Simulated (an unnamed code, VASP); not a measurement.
# ZnH2S2 in two plane-wave programs, part 2 of 2

One calculation is typed for both programs; each brings its own data sets. How far apart do they land? The cell is taken from a series of runs on this material, whose earlier steps may have relaxed, scaled, displaced or heated it; both programs get it as it stands.

VASP 6.6.1 and the unnamed code.

So far: Set-up; VASP: dielectric response, PBE.

The structure was built from a prototype and need not be the compound's stable phase.

## 3. The unnamed code: dielectric response, PBE

Level of this step: the unnamed code beside VASP: Kohn-Sham DFT, plane waves, PBE (unnamed code).

The unnamed code runs on its default PAW (the set named soft_2) files.

The same cell, functional and mesh now go to the unnamed code, which takes its cutoff from its data sets.

Contents of input.yaml:

```yaml
crystal:
  lattice:
    - [3.3833588241, -1.9492828692, -0.0045388384]
    - [3.3833588241, 1.9492828692, -0.0045388384]
    - [-0.0079563961, 0.0, 6.2767152322]
  atoms:
    - { symbol: Zn, position: [0.0, 0.0, 0.0] }
    - { symbol: S, position: [0.6671533271, 0.6671533271, 0.1910309044] }
    - { symbol: S, position: [0.3328466729, 0.3328466729, 0.8089690956] }
    - { symbol: H, position: [0.6668062297, 0.6668062297, 0.4071887806] }
    - { symbol: H, position: [0.3331937703, 0.3331937703, 0.5928112194] }
kpoints:
  mp_grid: { grid: [7, 7, 4] }
scf:
  occupations: { method: fixed }
hamiltonian:
  xc: pbe
  pseudopotentials: { kind: paw }
dielectric: {}
```

The run is started by

```bash
$ dft run input.yaml --threads 2 --pin off --max-ram 5120MiB --backend cpu --events-out ev --progress --plain --runs-dir out
```

Numbers of over 12 decimals in the logs are rounded to 6 here.

The log of the run:

```text
Engine: dft, x86_64-unknown-linux-gnu
Pseudopotentials: kind: paw
Pseudopotential: Zn, paw, valence charge 12, recommended cutoff 420 eV (normal), Zn.paw
Pseudopotential: S, paw, valence charge 6, recommended cutoff 420 eV (normal), S.paw
Pseudopotential: H, paw, valence charge 1, recommended cutoff 420 eV (normal), H.paw
Functional definition: PBE
  parameter kappa = 0.804
  parameter beta = 0.066725
  exchange = pbe_x(kappa = kappa, mu = beta*pi^2/3)
  correlation = pbe_c(beta = beta)
Crystal: 5 atoms, lattice volume = 82.791 Å³
Basis set: ecut = 420 eV, 1641 PW (Γ), exchange–correlation on 54×54×90 points (8 copies of the dense FFT grid, shifted against one another)
Bands: 18, of which v1, the nominal top of the filled ones, is band 13 counted from 1 (12 counted from 0)
Symmetry: 4 space group operations
k-points: 99 of 196 (irreducible under 1 space group operation, time reversal used)
Non-local potential: Zn, projectors of the file, l = 0: 2, l = 1: 2, l = 2: 3, l = 3: 1
Non-local potential: S, projectors of the file, l = 0: 2, l = 1: 2, l = 2: 2
Non-local potential: H, projectors of the file, l = 0: 2, l = 1: 1
PAW form: soft (Blöchl's): semilocal exchange-correlation on the pseudo side does not see the compensation charge
PAW one-centre angular grid: Zn, 590 points (default); XC on 64 Gauss nodes
PAW one-centre angular grid: S, 110 points (default); XC on 64 Gauss nodes
PAW one-centre angular grid: H, 110 points (default); XC on 64 Gauss nodes
Initial density: superposition of atomic densities (neutral atoms: chi_scale 0, normalization atom), corrected by the library's trained network
Initial wavefunctions: pseudopotential atomic-orbital guess
Functional: x = pbe(κ = 0.804, μ = 0.219515), c = pbe(β = 0.066725)
SCF iter   1: F=—  HF=-5156.176576 eV  |F-HF|=—  |Δ(HF+E_count)|=         —  Δρ=1.91e-3  dr2=2.07e-3  ethr=1.77e-3  ⟨swp⟩=5.0  Hψ=8023  notcnv=0  defer=292
preconditioner: auto → Resta (q_TF=auto, 2.249 Å⁻¹)  ε∞=4.6  [insulator: Δε(μ)=2.227 eV  Ē_g=10.968 eV  n_scr=22 (ndim 8)  ℏωp=20.8 eV  f_vac=0.086  ε∞_Penn≈4.6]
SCF iter   2: F=—  HF=-5156.176520 eV  |F-HF|=—  |Δ(HF+E_count)|=   5.55e-5  Δρ=9.35e-4  dr2=4.71e-4  ethr=7.96e-6  ⟨swp⟩=2.0  Hψ=4038  notcnv=0  defer=297
SCF iter   3: F=—  HF=-5156.176829 eV  |F-HF|=—  |Δ(HF+E_count)|=   3.09e-4  Δρ=5.34e-4  dr2=1.77e-4  ethr=1.81e-6  ⟨swp⟩=2.0  Hψ=2970  notcnv=0  defer=297
SCF iter   4: F=—  HF=-5156.176870 eV  |F-HF|=—  |Δ(HF+E_count)|=   4.10e-5  Δρ=1.31e-4  dr2=1.70e-5  ethr=6.80e-7  ⟨swp⟩=2.0  Hψ=2970  notcnv=0  defer=294
SCF iter   5: F=—  HF=-5156.176883 eV  |F-HF|=—  |Δ(HF+E_count)|=   1.22e-5  Δρ=4.64e-5  dr2=2.61e-6  ethr=6.53e-8  ⟨swp⟩=2.0  Hψ=2762  notcnv=0  defer=99
SCF iter   6: F=—  HF=-5156.176885 eV  |F-HF|=—  |Δ(HF+E_count)|=   2.66e-6  Δρ=1.62e-5  dr2=3.02e-7  ethr=1.00e-8  ⟨swp⟩=2.4  Hψ=2856  notcnv=0  defer=99
SCF iter   7: F=—  HF=-5156.176886 eV  |F-HF|=—  |Δ(HF+E_count)|=   4.12e-7  Δρ=6.91e-6  dr2=2.86e-8  ethr=1.16e-9  ⟨swp⟩=2.1  Hψ=2809  notcnv=0  defer=99
SCF iter   8: F=—  HF=-5156.176886 eV  |F-HF|=—  |Δ(HF+E_count)|=   4.36e-8  Δρ=9.57e-7  dr2=9.85e-10  ethr=1.10e-10  ⟨swp⟩=2.2  Hψ=2849  notcnv=0  defer=99
SCF iter   9: F=—  HF=-5156.176886 eV  |F-HF|=—  |Δ(HF+E_count)|=   2.91e-9  Δρ=3.89e-7  dr2=1.51e-10  ethr=3.79e-12  ⟨swp⟩=2.0  Hψ=2842  notcnv=0  defer=99
SCF iter  10: F=-5156.176886 eV  HF=-5156.176886 eV  |F-HF|=2.27e-11  |Δ(HF+E_count)|=  4.65e-10  Δρ=1.04e-7  dr2=9.72e-12  ethr=1.00e-12  ⟨swp⟩=7.0  Hψ=6857  notcnv=0
SCF 1 converged in 10 iterations: F = -5156.176886 eV  dr2 = 9.72e-12
  greatest PAW one-centre occupation: 0.989 electrons in one spin orbital (limit 2), on the Zn atom at site 0 (counted from 0), in its partial waves of l = 2
NSCF: frozen V_eff on 9 k-points
DFPT response loops at Γ: preconditioner auto → Resta (q_TF=auto, 2.249 Å⁻¹)  ε∞=5.2 (no band partly filled); β = 1.00, the filter's whole step (`scf.mixing.beta` (0.50) is not read by the response loops at its default; to damp them type it under 1.00, their step now; it binds the ground state too); Broyden in place of MSR1
── the response to a field inside a basis, on 8×8×4 k-points: an SCF that follows is theirs, and a resumed run solves both again ──
Bands: 14, of which v1, the nominal top of the filled ones, is band 13 counted from 1 (12 counted from 0)
k-points: 72 of 256
Initial density: handed on by an earlier stage of this run
Initial wavefunctions: pseudopotential atomic-orbital guess (no wavefunctions were taken with the density)
Eigensolver: Dense (72 Hₖ)
SCF iter   1: F=—  HF=-5156.176180 eV  |F-HF|=—  |Δ(HF+E_count)|=         —  Δρ=1.94e-4  dr2=8.18e-6  ethr=1.00e-1
preconditioner: auto → Resta (q_TF=auto, 2.249 Å⁻¹)  ε∞=6.2  [insulator: Δε(μ)=2.589 eV  Ē_g=9.125 eV  n_scr=22 (ndim 8)  ℏωp=20.8 eV  f_vac=0.087  ε∞_Penn≈6.2]
SCF iter   2: F=—  HF=-5156.176183 eV  |F-HF|=—  |Δ(HF+E_count)|=   3.17e-6  Δρ=1.85e-4  dr2=1.26e-5  ethr=3.15e-8
SCF iter   3: F=—  HF=-5156.176184 eV  |F-HF|=—  |Δ(HF+E_count)|=   8.72e-7  Δρ=3.82e-5  dr2=2.73e-7  ethr=3.15e-8
SCF iter   4: F=-5156.176184 eV  HF=-5156.176183 eV  |F-HF|=4.54e-8  |Δ(HF+E_count)|=   7.90e-7  Δρ=5.50e-6  dr2=7.55e-9  ethr=1.05e-9
SCF 1 converged in 4 iterations: F = -5156.176184 eV  dr2 = 7.55e-9
DFPT response loops at Γ: preconditioner auto → Resta (q_TF=auto, 2.249 Å⁻¹)  ε∞=4.8 (no band partly filled); β = 1.00, the filter's whole step (`scf.mixing.beta` (0.50) is not read by the response loops at its default; to damp them type it under 1.00, their step now; it binds the ground state too); Broyden in place of MSR1
SCF converged after 10 iterations
Free energy (F): -5156.176886 eV
Harris-Foulkes:  -5156.176886 eV  (|F-HF|=2.27e-11)
Internal energy: -5156.176886 eV  (E = F + TS)
E sigma→0 (E₀):  -5156.176886 eV
Fermi energy:    3.093080 eV
--- Per-component energies (eV) ---
  E_band       = -63.173787
  E_kinetic    = 370.297098
  E_local      = -2817.588252  (includes V_loc(G=0)·N_el)
  E_nonlocal   = 677.555368
  E_hartree    = 1184.090152
  E_xc         = -347.451377
  E_vxc        = -247.487161  (∫ρ·V_xc dr)
  E_paw        = -3033.092761  (= ΣΔE_a)
  E_vpaw       = -414.128513  (= ΣTr[D̂ρ^β])
  E_aug_tail   = -0.002644  (compensation charges beyond the density's cutoff)
  E_ewald      = -1189.984470
  E_smearing   = -0.000000  (= −TS)
  E_closure    = 0.000000  (closes the sum)
  Σ components = -5156.176886   (vs F -5156.176886, Δ=0.00e0)
--- Band table (eV; the first three rows and the last of 99) ---
  k-point 0: bands = [... 9 lower, 2.5386, 2.5453, 2.6717, 2.6766, 5.3253, 6.5065, 8.5048, 9.7350, ... 1 higher]
  k-point 1: bands = [... 9 lower, 2.5151, 2.5201, 2.7010, 2.7073, 5.8954, 6.6655, 8.3457, 9.6217, ... 1 higher]
  k-point 2: bands = [... 9 lower, 2.4974, 2.5015, 2.7243, 2.7315, 6.6866, 6.8556, 8.2542, 8.5544, ... 1 higher]
  k-point 98: bands = [... 9 lower, -0.4803, 0.7733, 1.2012, 2.5387, 6.5583, 7.9904, 8.4296, 9.6419, ... 1 higher]
--- Dielectric response (ions clamped): 3 representative field directions + reference, inside a basis on a mesh of 256 k-points (Σ response iterations 15) ---
  ε∞ (high-frequency dielectric tensor):
        4.907219     0.000000     0.000730
        0.000000     4.914744    -0.000000
        0.000730    -0.000000     3.726971
  Born effective charges Z* (e; rows j = field, columns β = displacement):
    site 0:
         2.79716    0.00000   -0.00207
         0.00000    2.79694   -0.00000
         0.00053   -0.00000    1.37657
    site 1:
        -1.32320   -0.00000   -0.00083
        -0.00000   -1.32756    0.00000
        -0.00310    0.00000   -0.76465
    site 2:
        -1.32320   -0.00000   -0.00083
        -0.00000   -1.32756    0.00000
        -0.00310    0.00000   -0.76465
    site 3:
        -0.07538    0.00000    0.00187
         0.00000   -0.07091   -0.00000
         0.00283   -0.00000    0.07637
    site 4:
        -0.07538    0.00000    0.00187
         0.00000   -0.07091   -0.00000
         0.00283   -0.00000    0.07637
  Z* charge neutrality: 7.971e-3 e pre-enforcement
  solved inside a basis spanned on kpoints, on 8×8×4 k-points, its susceptibility summed on 12×12×6: ε∞ is read to err by 1.9e-2, Z* by 2.8e-2 e (field_mesh: kpoints solves on kpoints); Z* is corrected for what the basis lacks
```

Run time: 44 s. Hardware: 2 threads of Intel Xeon Platinum 8559C (Emerald Rapids), shared host; peak memory 0.92 GiB.

## 4. Comparison

Known differences besides the potentials themselves: fixed occupations in the unnamed code, narrow Gaussian smearing in VASP; VASP's response is taken on the typed mesh, the unnamed code refines its own for the field response alone; the cutoff is 420 eV in the unnamed code and 400 eV in VASP. Total energies have different zeros and are not compared.

Both answers:

```
quantity  unnamed  VASP  difference
   ε∞ xx    4.91  4.93     -0.53 %
   ε∞ yy    4.91  4.94     -0.47 %
   ε∞ zz    3.73  3.71     +0.56 %
```

## 5. Summary of results

| Property | Result |
| --- | --- |
| difference in ε∞ zz (dielectric response, PBE) | 0.56 % |

What this shows: The difference in ε∞ zz is 0.56 % (dielectric response, PBE), within the 5 % picked in this series as the mark of a large difference. How closely two codes agree says nothing of how well the functional describes the real material.

[Lines on the potential files, build, host, timing and source positions are cut from VASP's logs without a mark.]

[Logs are printed without paths, hosts, clocks, repeated set-up lines and the standing remarks that a program may print on its own settings, such as how far it seeks lower states.]

[Hosts, paths, dates, database ids (printed as entryN), source tags and the programs' standing remarks are cut or masked in the printed files.]

[VASP runs that did not converge can be left out without a line of their own.]
